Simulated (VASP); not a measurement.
Energy against volume of NiAl (CsCl type). Computed with SCAN meta-GGA, VASP's PBE PAW potentials (set 64) (plane waves; VASP).

```csv
V (Å³/atom),E (eV/atom)
10.834,-12.69306
11.180,-12.71367
11.526,-12.71949
11.872,-12.71377
12.218,-12.69864
```

Question: Fit a third-order Birch-Murnaghan equation of state.

Answer: 
The volume per atom is 11.51 Å³/atom, the bulk modulus comes out as 181 GPa and the pressure derivative of the bulk modulus is 6.60. That derivative is unusually high for such a metal and is only loosely fixed by five points over this narrow range, so it is a result of this fit rather than a reliable property of NiAl. The lattice constant a is 5.376 bohr.

Measured: bulk modulus 156 GPa (computed value off by +16.2 %), as given by Yamada et al., (2019), arXiv:1910.09660; a 2.882 Å at 0 K (computed value off by -1.3 %), as given by H. Levämäki et al., Physical Review B (2014), arXiv:1402.3671 [extrapolated to 0 K, zero-point anharmonic expansion removed (Haas, Tran, Blaha 2009)]. The calculation is for a static lattice, while the measured bulk modulus holds thermal and zero-point effects, which are part of the difference.

The compound is NiAl in the CsCl type structure. It was relaxed first. The run is not spin-polarised, so no magnetic state was tried.
